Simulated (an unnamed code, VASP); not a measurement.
# Cross-check of H13C10 (amorphous poly(phenylene vinylene) with methane at 250 K) between VASP and the unnamed code

Wanted: the spread between two codes on one cell, functional and k mesh. The cell is taken from a series of runs on this material, whose earlier steps may have relaxed, scaled, displaced or heated it; both programs get it as it stands.

Method: plane waves, with VASP 6.6.1 beside it; RPBE with D3(BJ), in the unnamed code.

## 1. The starting structure

The cell holds 138 atoms: 60 C and 78 H. Its edges and angles: a = 11.299 Å, b = 11.299 Å, c = 11.299 Å, α = 90.0°, β = 90.0°, γ = 90.0°. As first built, before any earlier steps moved the atoms or strained the cell (in the runner's words): 3 poly(phenylene vinylene) chains of 2 units, 6 methane placed at random, at 0.92 g/cm^3; overlaps pushed apart, then 20 ps at 800 K with MMFF94 bonds, angles, torsions, charges and radii (Halgren, J. Comput. Chem. 17, 490 (1996)) in harmonic and 12-6 forms; charges of ions scaled by 0.8. Snapshot after 30 ps at 250 K and fixed volume. The cell carries charge −1.

## 2. The unnamed code: single point, RPBE with D3(BJ)

The unnamed code runs on its default PAW (the set named soft_2) files.

With cell and atoms fixed, the geometry can't cause a difference; cores, projectors, grids and the points listed under the comparison can.

Contents of input.yaml:

```yaml
crystal:
  lattice:
    - [11.29937, 0.0, 0.0]
    - [0.0, 11.29937, 0.0]
    - [0.0, 0.0, 11.29937]
  atoms:
    - { symbol: C, position: [0.91984, 0.50616, 0.94151] }
    - { symbol: C, position: [0.96015, 0.45303, 0.05684] }
    - { symbol: C, position: [0.98659, 0.52437, 0.1552] }
    - { symbol: C, position: [0.02094, 0.47499, 0.2628] }
    - { symbol: C, position: [0.02986, 0.35116, 0.27708] }
    - { symbol: C, position: [0.00299, 0.27987, 0.17791] }
    - { symbol: C, position: [0.97017, 0.32994, 0.07028] }
    - { symbol: C, position: [0.06238, 0.29572, 0.38874] }
    - { symbol: C, position: [0.12061, 0.34884, 0.47966] }
    - { symbol: C, position: [0.14543, 0.29653, 0.59445] }
    - { symbol: C, position: [0.23602, 0.34415, 0.66673] }
    - { symbol: C, position: [0.2612, 0.29795, 0.77774] }
    - { symbol: C, position: [0.19545, 0.20211, 0.82386] }
    - { symbol: C, position: [0.10435, 0.15503, 0.7523] }
    - { symbol: C, position: [0.08009, 0.20027, 0.64053] }
    - { symbol: C, position: [0.21565, 0.15143, 0.94086] }
    - { symbol: C, position: [0.30145, 0.18068, 0.01849] }
    - { symbol: C, position: [0.31322, 0.12614, 0.13865] }
    - { symbol: H, position: [0.95228, 0.45432, 0.86608] }
    - { symbol: H, position: [0.8227, 0.50744, 0.93551] }
    - { symbol: H, position: [0.95101, 0.59758, 0.93188] }
    - { symbol: H, position: [0.98029, 0.62035, 0.14742] }
    - { symbol: H, position: [0.03879, 0.53308, 0.33761] }
    - { symbol: H, position: [0.01036, 0.18403, 0.18593] }
    - { symbol: H, position: [0.95234, 0.27275, 0.99462] }
    - { symbol: H, position: [0.03819, 0.20252, 0.3971] }
    - { symbol: H, position: [0.15399, 0.43867, 0.46713] }
    - { symbol: H, position: [0.28743, 0.41891, 0.63398] }
    - { symbol: H, position: [0.33198, 0.33749, 0.82974] }
    - { symbol: H, position: [0.05122, 0.08215, 0.78646] }
[... 102 atom lines left out ...]
    - { symbol: H, position: [0.167, 0.57605, 0.82211] }
    - { symbol: C, position: [0.3908, 0.42155, 0.34815] }
    - { symbol: H, position: [0.46938, 0.41392, 0.29196] }
    - { symbol: H, position: [0.40356, 0.37129, 0.42995] }
    - { symbol: H, position: [0.31327, 0.38748, 0.3013] }
    - { symbol: H, position: [0.37753, 0.51495, 0.3701] }
total_charge: -1
kpoints:
  mp_grid: { grid: [1, 1, 1] }
hamiltonian:
  xc: rpbe
  dispersion: d3bj
scf:
  occupations: { method: fermi_dirac, width: 0.01 }
  lower_state_search: "off"
output:
  forces: true
  stress: true
  populations: true
  dos:
    method: { smearing: { sigma: 0.08 } }
    de: 0.1
    projected: { site_lists: { C: [C], H: [H] } }
  eigenvalues: true
  write_density: true
  write_potential: true
  volumetric_format: npy
magnetization:
  spin_polarized: true
  initial_magnetization: 1
```

On the command line:

```console
> dft run input.yaml --threads 4 --pin off --max-ram 8192MiB --backend cpu --events-out ev --progress --plain --runs-dir out
```

Numbers of over 12 decimals in the logs are rounded to 6 here.

Log:

```text
Engine: dft, x86_64-unknown-linux-gnu
Pseudopotentials: kind: paw
Pseudopotential: C, paw, valence charge 4, recommended cutoff 420 eV (normal), C.paw
Pseudopotential: H, paw, valence charge 1, recommended cutoff 420 eV (normal), H.paw
Functional definition: RPBE
  parameter kappa = 0.804
  parameter beta = 0.066725
  exchange = rpbe_x(kappa = kappa, mu = beta*pi^2/3)
  correlation = pbe_c(beta = beta)
Crystal: 138 atoms, lattice volume = 1442.656 Å³
Basis set: ecut = 420 eV, 28257 PW (Γ), exchange–correlation on 160×160×160 points (8 copies of the dense FFT grid, shifted against one another)
Bands: 298, of which v1, the nominal top of the filled ones, is band 160 counted from 1 (159 counted from 0)
Symmetry: 1 space group operations
Space group: P1 (ITA 1), of the structure as read, at distance tolerance 1.1e-4 Å
Magnetic group: BNS 1.1 (UNI 1), of the structure as read, at distance tolerance 1.1e-4 Å
k-points: 1
Non-local potential: C, projectors of the file, l = 0: 2, l = 1: 2, l = 2: 1
Non-local potential: H, projectors of the file, l = 0: 2, l = 1: 1
PAW form: soft (Blöchl's): semilocal exchange-correlation on the pseudo side does not see the compensation charge
PAW frozen core: C, regenerated for the run's functional, and the local potential with it (the file was generated under x = pbe(κ = 0.804, μ = 0.219515), c = pbe(β = 0.066725))
PAW one-centre angular grid: C, 110 points (default); XC on 64 Gauss nodes
PAW one-centre angular grid: H, 110 points (default); XC on 64 Gauss nodes
Starting moments: Σ|m| = 1 μB on 138 of 138 sites
Initial wavefunctions: pseudopotential atomic-orbital guess
Functional: x = rpbe, c = pbe(β = 0.066725)
SCF iter   1: F=—  HF=-16485.401480 eV  |F-HF|=—  |Δ(HF+E_count)|=         —  Δρ=5.61e-2 (↑5.58e-2 ↓5.61e-2)  dr2=2.05e2  dr2_m=4.15e-2  M=1.000 μB ∫|m|=1.024 μB  β_m=1.00  ethr=3.10e-3  ⟨swp⟩=5.0  Hψ=2406  notcnv=0  defer=234
preconditioner: auto → Resta (q_TF=auto, 2.122 Å⁻¹)  ε∞=2.1  [insulator: Δε(μ)=0.033 eV  Ē_g=15.279 eV  σ=0.010 eV  W_gap=0.68  n_scr=250 (ndim 8)  ℏωp=16.1 eV  f_vac=0.039  D(μ)=27.02/eV (n_scr^D=146)  ε∞_Penn≈2.1]
spin=Collinear: Resta preconditioning applied to the charge; magnetization (m = ρ↑ − ρ↓) channel mixes plain (no charge-response kernel on spin).
SCF iter   2: F=—  HF=-16440.844267 eV  |F-HF|=—  |Δ(HF+E_count)|=         —  Δρ=3.59e-2 (↑3.59e-2 ↓3.59e-2)  dr2=7.69e1  dr2_m=3.66e-2  M=0.615 μB ∫|m|=0.809 μB  β_m=0.30  ethr=3.10e-3  ⟨swp⟩=2.0  Hψ=1010  notcnv=0  defer=262
Mixer restart at iter 2: flushing history
SCF iter   3: F=—  HF=-16425.349683 eV  |F-HF|=—  |Δ(HF+E_count)|=    1.55e1  Δρ=2.43e-2 (↑2.43e-2 ↓2.41e-2)  dr2=3.20e1  dr2_m=1.95e-2  M=0.999 μB ∫|m|=1.249 μB  β_m=0.30  ethr=3.10e-3  ⟨swp⟩=4.0  Hψ=1020  notcnv=0  defer=254
SCF iter   4: F=—  HF=-16416.072938 eV  |F-HF|=—  |Δ(HF+E_count)|=    9.28e0  Δρ=9.38e-3 (↑9.38e-3 ↓8.07e-3)  dr2=4.35e0  dr2_m=4.50e-2  M=0.796 μB ∫|m|=1.160 μB  β_m=0.30  ethr=3.10e-3  ⟨swp⟩=2.5  Hψ=864  notcnv=0  defer=255
SCF iter   5: F=—  HF=-16415.479475 eV  |F-HF|=—  |Δ(HF+E_count)|=   5.93e-1  Δρ=6.08e-3 (↑6.08e-3 ↓5.33e-3)  dr2=1.87e0  dr2_m=2.19e-2  M=0.860 μB ∫|m|=1.088 μB  β_m=0.30  ethr=1.36e-3  ⟨swp⟩=2.0  Hψ=533  notcnv=0  defer=255
SCF iter   6: F=—  HF=-16415.402313 eV  |F-HF|=—  |Δ(HF+E_count)|=   7.72e-2  Δρ=3.96e-3 (↑3.96e-3 ↓2.91e-3)  dr2=9.22e-1  dr2_m=2.75e-2  M=0.999 μB ∫|m|=1.207 μB  β_m=0.30  ethr=5.86e-4  ⟨swp⟩=2.5  Hψ=971  notcnv=0  defer=258
SCF iter   7: F=—  HF=-16415.423699 eV  |F-HF|=—  |Δ(HF+E_count)|=   2.14e-2  Δρ=1.94e-3 (↑1.94e-3 ↓1.04e-3)  dr2=3.11e-1  dr2_m=6.45e-3  M=1.000 μB ∫|m|=1.189 μB  β_m=0.30  ethr=2.89e-4  ⟨swp⟩=3.0  Hψ=488  notcnv=0  defer=259
SCF iter   8: F=—  HF=-16415.432112 eV  |F-HF|=—  |Δ(HF+E_count)|=   8.41e-3  Δρ=2.94e-3 (↑2.94e-3 ↓5.96e-4)  dr2=5.31e-1  dr2_m=2.90e-2  M=0.962 μB ∫|m|=1.185 μB  β_m=0.30  ethr=9.74e-5  ⟨swp⟩=4.0  Hψ=852  notcnv=0  defer=255
SCF iter   9: F=—  HF=-16415.467786 eV  |F-HF|=—  |Δ(HF+E_count)|=   3.57e-2  Δρ=2.81e-3 (↑2.81e-3 ↓5.07e-4)  dr2=5.49e-1  dr2_m=2.22e-2  M=1.000 μB ∫|m|=1.219 μB  β_m=0.30  ethr=9.74e-5  ⟨swp⟩=4.0  Hψ=558  notcnv=0  defer=255
SCF iter  10: F=—  HF=-16415.436212 eV  |F-HF|=—  |Δ(HF+E_count)|=   3.16e-2  Δρ=1.60e-3 (↑1.60e-3 ↓3.89e-4)  dr2=2.30e-1  dr2_m=5.53e-3  M=0.998 μB ∫|m|=1.196 μB  β_m=0.30  ethr=9.74e-5  ⟨swp⟩=2.0  Hψ=532  notcnv=0  defer=256
SCF iter  11: F=—  HF=-16415.423433 eV  |F-HF|=—  |Δ(HF+E_count)|=   1.28e-2  Δρ=5.91e-4 (↑5.91e-4 ↓3.91e-4)  dr2=5.34e-2  dr2_m=5.34e-4  M=0.994 μB ∫|m|=1.189 μB  β_m=0.30  ethr=7.22e-5  ⟨swp⟩=1.0  Hψ=340  notcnv=0  defer=256
Mixer restart at iter 11: flushing history
spin-set hold released at iteration 11 (site moments contracting): the magnetisation degrees of freedom join the quasi-Newton model from the next iteration; the mixer history was flushed
[...]
k-point 0 ↓: bands = [... 156 lower, 0.0827, 0.1542, 0.2678, 2.4649, 2.5626, 2.6127, 3.3958, 3.5338, ... 134 higher]
--- Löwdin populations: 138 sites ---
  site symbol       q [e]    m [muB]
     0      C      4.4467    -0.0008
     1      C      3.9440     0.0172
     2      C      4.1395    -0.0021
     3      C      4.1405     0.0078
     4      C      3.9738     0.0038
     5      C      4.1324     0.0161
     6      C      4.1318    -0.0041
     7      C      4.1445     0.0269
     8      C      4.1383     0.0169
     9      C      3.9723     0.0133
    10      C      4.1327     0.0064
    11      C      4.1332     0.0027
    12      C      3.9682     0.0258
    13      C      4.1327    -0.0020
    14      C      4.1389     0.0128
    15      C      4.1420    -0.0019
    16      C      4.1152     0.0235
    17      C      4.4322    -0.0011
    18      H      0.8064     0.0008
    19      H      0.7951     0.0015
    20      H      0.8186     0.0010
    21      H      0.8133     0.0002
    22      H      0.8168    -0.0002
    23      H      0.8128    -0.0005
[...]
130      H      0.8040    -0.0000
   131      H      0.8145    -0.0000
   132      H      0.8039     0.0000
   133      C      4.6273     0.0001
   134      H      0.8148     0.0001
   135      H      0.8142    -0.0000
   136      H      0.8075     0.0002
   137      H      0.8071    -0.0000
  spilling = 0.013247 (of n_electrons = 319.000000)
```

The job ended after 24 s (4 threads of Intel Xeon Platinum 8581C at 2.30GHz (Emerald Rapids), shared host; peak memory 2.6 GiB).

Reading the cycles: dr2 is the Hartree energy of the density residual (eV), the measure of convergence; HF is the Harris–Foulkes estimate of the energy, which meets the free energy F at convergence.

## 3. VASP: single point, RPBE with D3(BJ)

The same cell, functional, mesh and smearing now go to VASP, with its own data sets.

Lines of VASP's logs that name or quote its potential files are left out.

Contents of INCAR:

```
SYSTEM = H13C10
PREC = Accurate
ENCUT = 600
EDIFF = 1E-06
NELM = 200
ISMEAR = -1
SIGMA = 0.01
LREAL = Auto
ALGO = Normal
GGA = RP
IVDW = 12
NELECT = 319
NBANDS = 256
ISPIN = 2
MAGMOM = -0 0.01 -0 0 0 0 -0 0.01 0 0.01 0 0 0.01 -0 0 -0 0 -0 -0 0.01 -0 0 0 0.01 -0 0.01 0 0.01 0 0 0.02 -0 0 -0 0.01 -0 -0 0.02 -0 0.01 0 0.01 -0 0.02 0.01 0.01 0.01 -0 0.03 -0 0.01 -0 0.01 -0 0 0 0 0 0 0 0 0 0 0 -0 -0 0 -0 0 -0 -0 0 -0 0 -0 0 0 0 0 0 0 0 -0 -0 0 -0 0 -0 -0 0 -0 0 -0 0 0 0 0 0 0 0 -0 -0 0 -0 -0 -0 0 -0 -0 0 -0 0 0 0 0 0 -0 0 0 0 0 0 0 0 0 0 0 0 0 0 0 0 0 0 0 0 0 0
LORBIT = 11
LWAVE = .FALSE.
LCHARG = .FALSE.
ISIF = 2
LASPH = .TRUE.
GGA_COMPAT = .FALSE.
```

Contents of POSCAR:

```
H13C10
1.0
   11.2993700000      0.0000000000      0.0000000000
    0.0000000000     11.2993700000      0.0000000000
    0.0000000000      0.0000000000     11.2993700000
C H
60 78
Direct
    0.9198400000      0.5061600000      0.9415100000
    0.9601500000      0.4530300000      0.0568400000
    0.9865900000      0.5243700000      0.1552000000
    0.0209400000      0.4749900000      0.2628000000
    0.0298600000      0.3511600000      0.2770800000
    0.0029900000      0.2798700000      0.1779100000
    0.9701700000      0.3299400000      0.0702800000
    0.0623800000      0.2957200000      0.3887400000
    0.1206100000      0.3488400000      0.4796600000
    0.1454300000      0.2965300000      0.5944500000
    0.2360200000      0.3441500000      0.6667300000
    0.2612000000      0.2979500000      0.7777400000
    0.1954500000      0.2021100000      0.8238600000
    0.1043500000      0.1550300000      0.7523000000
    0.0800900000      0.2002700000      0.6405300000
    0.2156500000      0.1514300000      0.9408600000
    0.3014500000      0.1806800000      0.0184900000
    0.3132200000      0.1261400000      0.1386500000
    0.5910300000      0.8803000000      0.0071500000
    0.5956000000      0.8104100000      0.1204800000
    0.6886700000      0.7315300000      0.1442500000
    0.6918100000      0.6662100000      0.2488000000
    0.6038200000      0.6799000000      0.3364500000
    0.5096400000      0.7585500000      0.3115700000
    0.5057400000      0.8213200000      0.2057400000
    0.6116200000      0.6151300000      0.4471000000
    0.5624200000      0.6500100000      0.5518200000
    0.5674000000      0.5841400000      0.6615200000
    0.5597600000      0.6434000000      0.7716900000
    0.5715000000      0.5825400000      0.8776500000
[... 102 atom lines left out ...]
    0.1585800000      0.6398400000      0.6779400000
    0.1670000000      0.5760500000      0.8221100000
    0.4693800000      0.4139200000      0.2919600000
    0.4035600000      0.3712900000      0.4299500000
    0.3132700000      0.3874800000      0.3013000000
    0.3775300000      0.5149500000      0.3701000000
```

Contents of KPOINTS:

```
Automatic mesh
0
Gamma
1 1 1
0 0 0
```

Potentials, in the order of the species: C and H (PBE family, release 64).

On the command line:

```console
> export OMP_NUM_THREADS=3
> mpirun -np 1 vasp_gam
```

Log:

```text
[banner, memory and clock lines left out]
running    1 mpi-ranks, on    1 nodes
[...]
Offloading initialized ...    1 GPUs detected
[...]
|                                                                             |
|               ----> ADVICE to this user running VASP <----                  |
|                                                                             |
|     You enforced a specific xc type in the INCAR file but a different       |
|     [... a line on the potential file left out ...]
|     I HOPE YOU KNOW WHAT YOU ARE DOING!                                     |
|                                                                             |

 LDA part: xc-table for (Slater+PW92), standard interpolation
 POSCAR, INCAR and KPOINTS ok, starting setup
[...]
entering main loop
       N       E                     dE             d eps       ncg     rms          rms(c)
DAV:   1     0.216600918761E+04    0.21660E+04   -0.17079E+05  1024   0.127E+03
DAV:   2    -0.613904497901E+03   -0.27799E+04   -0.26262E+04  1296   0.272E+02
DAV:   3    -0.884476337107E+03   -0.27057E+03   -0.26795E+03  1288   0.847E+01
DAV:   4    -0.891650106664E+03   -0.71738E+01   -0.71446E+01  1296   0.158E+01
DAV:   5    -0.891855378478E+03   -0.20527E+00   -0.20511E+00  1360   0.256E+00BRMIX: very serious problems
 the old and the new charge density differ
 old charge density:   318.00000 new  319.00000
    0.472E+01
DAV:   6    -0.823828541677E+03    0.68027E+02   -0.90374E+01  1184   0.145E+01    0.254E+01
DAV:   7    -0.810508392262E+03    0.13320E+02   -0.36542E+01  1280   0.986E+00    0.116E+01
DAV:   8    -0.809593909356E+03    0.91448E+00   -0.29203E+00  1280   0.369E+00    0.471E+00
DAV:   9    -0.809701792365E+03   -0.10788E+00   -0.11987E+00  1152   0.214E+00    0.181E+00
[...]
DAV:  20    -0.809737815029E+03    0.31330E-05   -0.96546E-06  1136   0.795E-03    0.471E-03
DAV:  21    -0.809737813561E+03    0.14678E-05   -0.54595E-06  1016   0.647E-03    0.228E-03
DAV:  22    -0.809737812990E+03    0.57134E-06   -0.36780E-06   960   0.465E-03
   1 F= -.83227626E+03 E0= -.83227263E+03  d E =-.725366E-02  mag=    -0.9997
```

Hardware: 1 × NVIDIA H100 80GB HBM3 (shared with other runs) with 1 MPI rank × 3 threads of AMD EPYC 7R13 (Zen 3), shared host.

From OUTCAR (step 3):

```text
 magnetization (x)
# of ion       s       p       d       tot
------------------------------------------
    1        0.000   0.000   0.000   0.001
    2       -0.001  -0.009   0.000  -0.009
    3        0.000   0.001   0.000   0.001
    4       -0.000  -0.004   0.000  -0.004
    5        0.000  -0.002   0.000  -0.002
    6       -0.000  -0.007   0.000  -0.008
[...]
136       -0.000  -0.000   0.000  -0.000
  137       -0.000   0.000   0.000  -0.000
  138       -0.000  -0.000   0.000  -0.000
--------------------------------------------------
tot         -0.025  -0.459   0.000  -0.484
```

The run ends at a pressure of 0.16 GPa, with forces up to 0.051 eV/Å.

## 4. Comparison

Known differences besides the potentials themselves: VASP starts from the moments at which the unnamed code ended; the cutoff is 420 eV in the unnamed code and 600 eV in VASP (PREC = Accurate, projectors in real space); the unnamed code makes its cores anew for this functional, VASP keeps those of its PBE data sets. Total energies have different zeros and are not compared.

Compared:

| quantity | unnamed code | VASP | difference |
| --- | --- | --- | --- |
| total moment (μB) | -1.00 | -1.00 | 0.00 |

The largest component of a force difference here is 34 meV/Å. Without spin-orbit coupling the overall direction of the spins is arbitrary; the signs of the unnamed code's moments are turned here to match VASP's. The cell carries a charge of -1 e against a uniform background, so its pressure also hangs on how the neutralising background is counted, and in a defect's cell a gap may be the spacing between its levels.

## 5. Outcome

| Item | Value |
| --- | --- |
| difference in total moment (single point, RPBE with D3(BJ)) | -4.0e-5 μB |
| r.m.s. force difference (single point, RPBE with D3(BJ)) | 12 meV/Å |

In words: The r.m.s. force difference is 12 meV/Å (single point, RPBE with D3(BJ)), at about the 12 meV/Å picked in this series as the mark of a large difference. How closely two codes agree says nothing of how well the functional describes the real material.

[Lines on the potential files, build, host, timing and source positions are cut from VASP's logs without a mark.]

[Logs are printed without paths, hosts, clocks, repeated set-up lines and the standing remarks that a program may print on its own settings, such as how far it seeks lower states.]

[Hosts, paths, dates, database ids (printed as entryN), source tags and the programs' standing remarks are cut or masked in the printed files.]

[VASP runs that did not converge can be left out without a line of their own.]

[The MMFF94 radii named for the starting cell were scaled by 0.96; in molecules described by MMFF94, hydrogen bound to N, O or S took a small fixed 12-6 site in their place.]
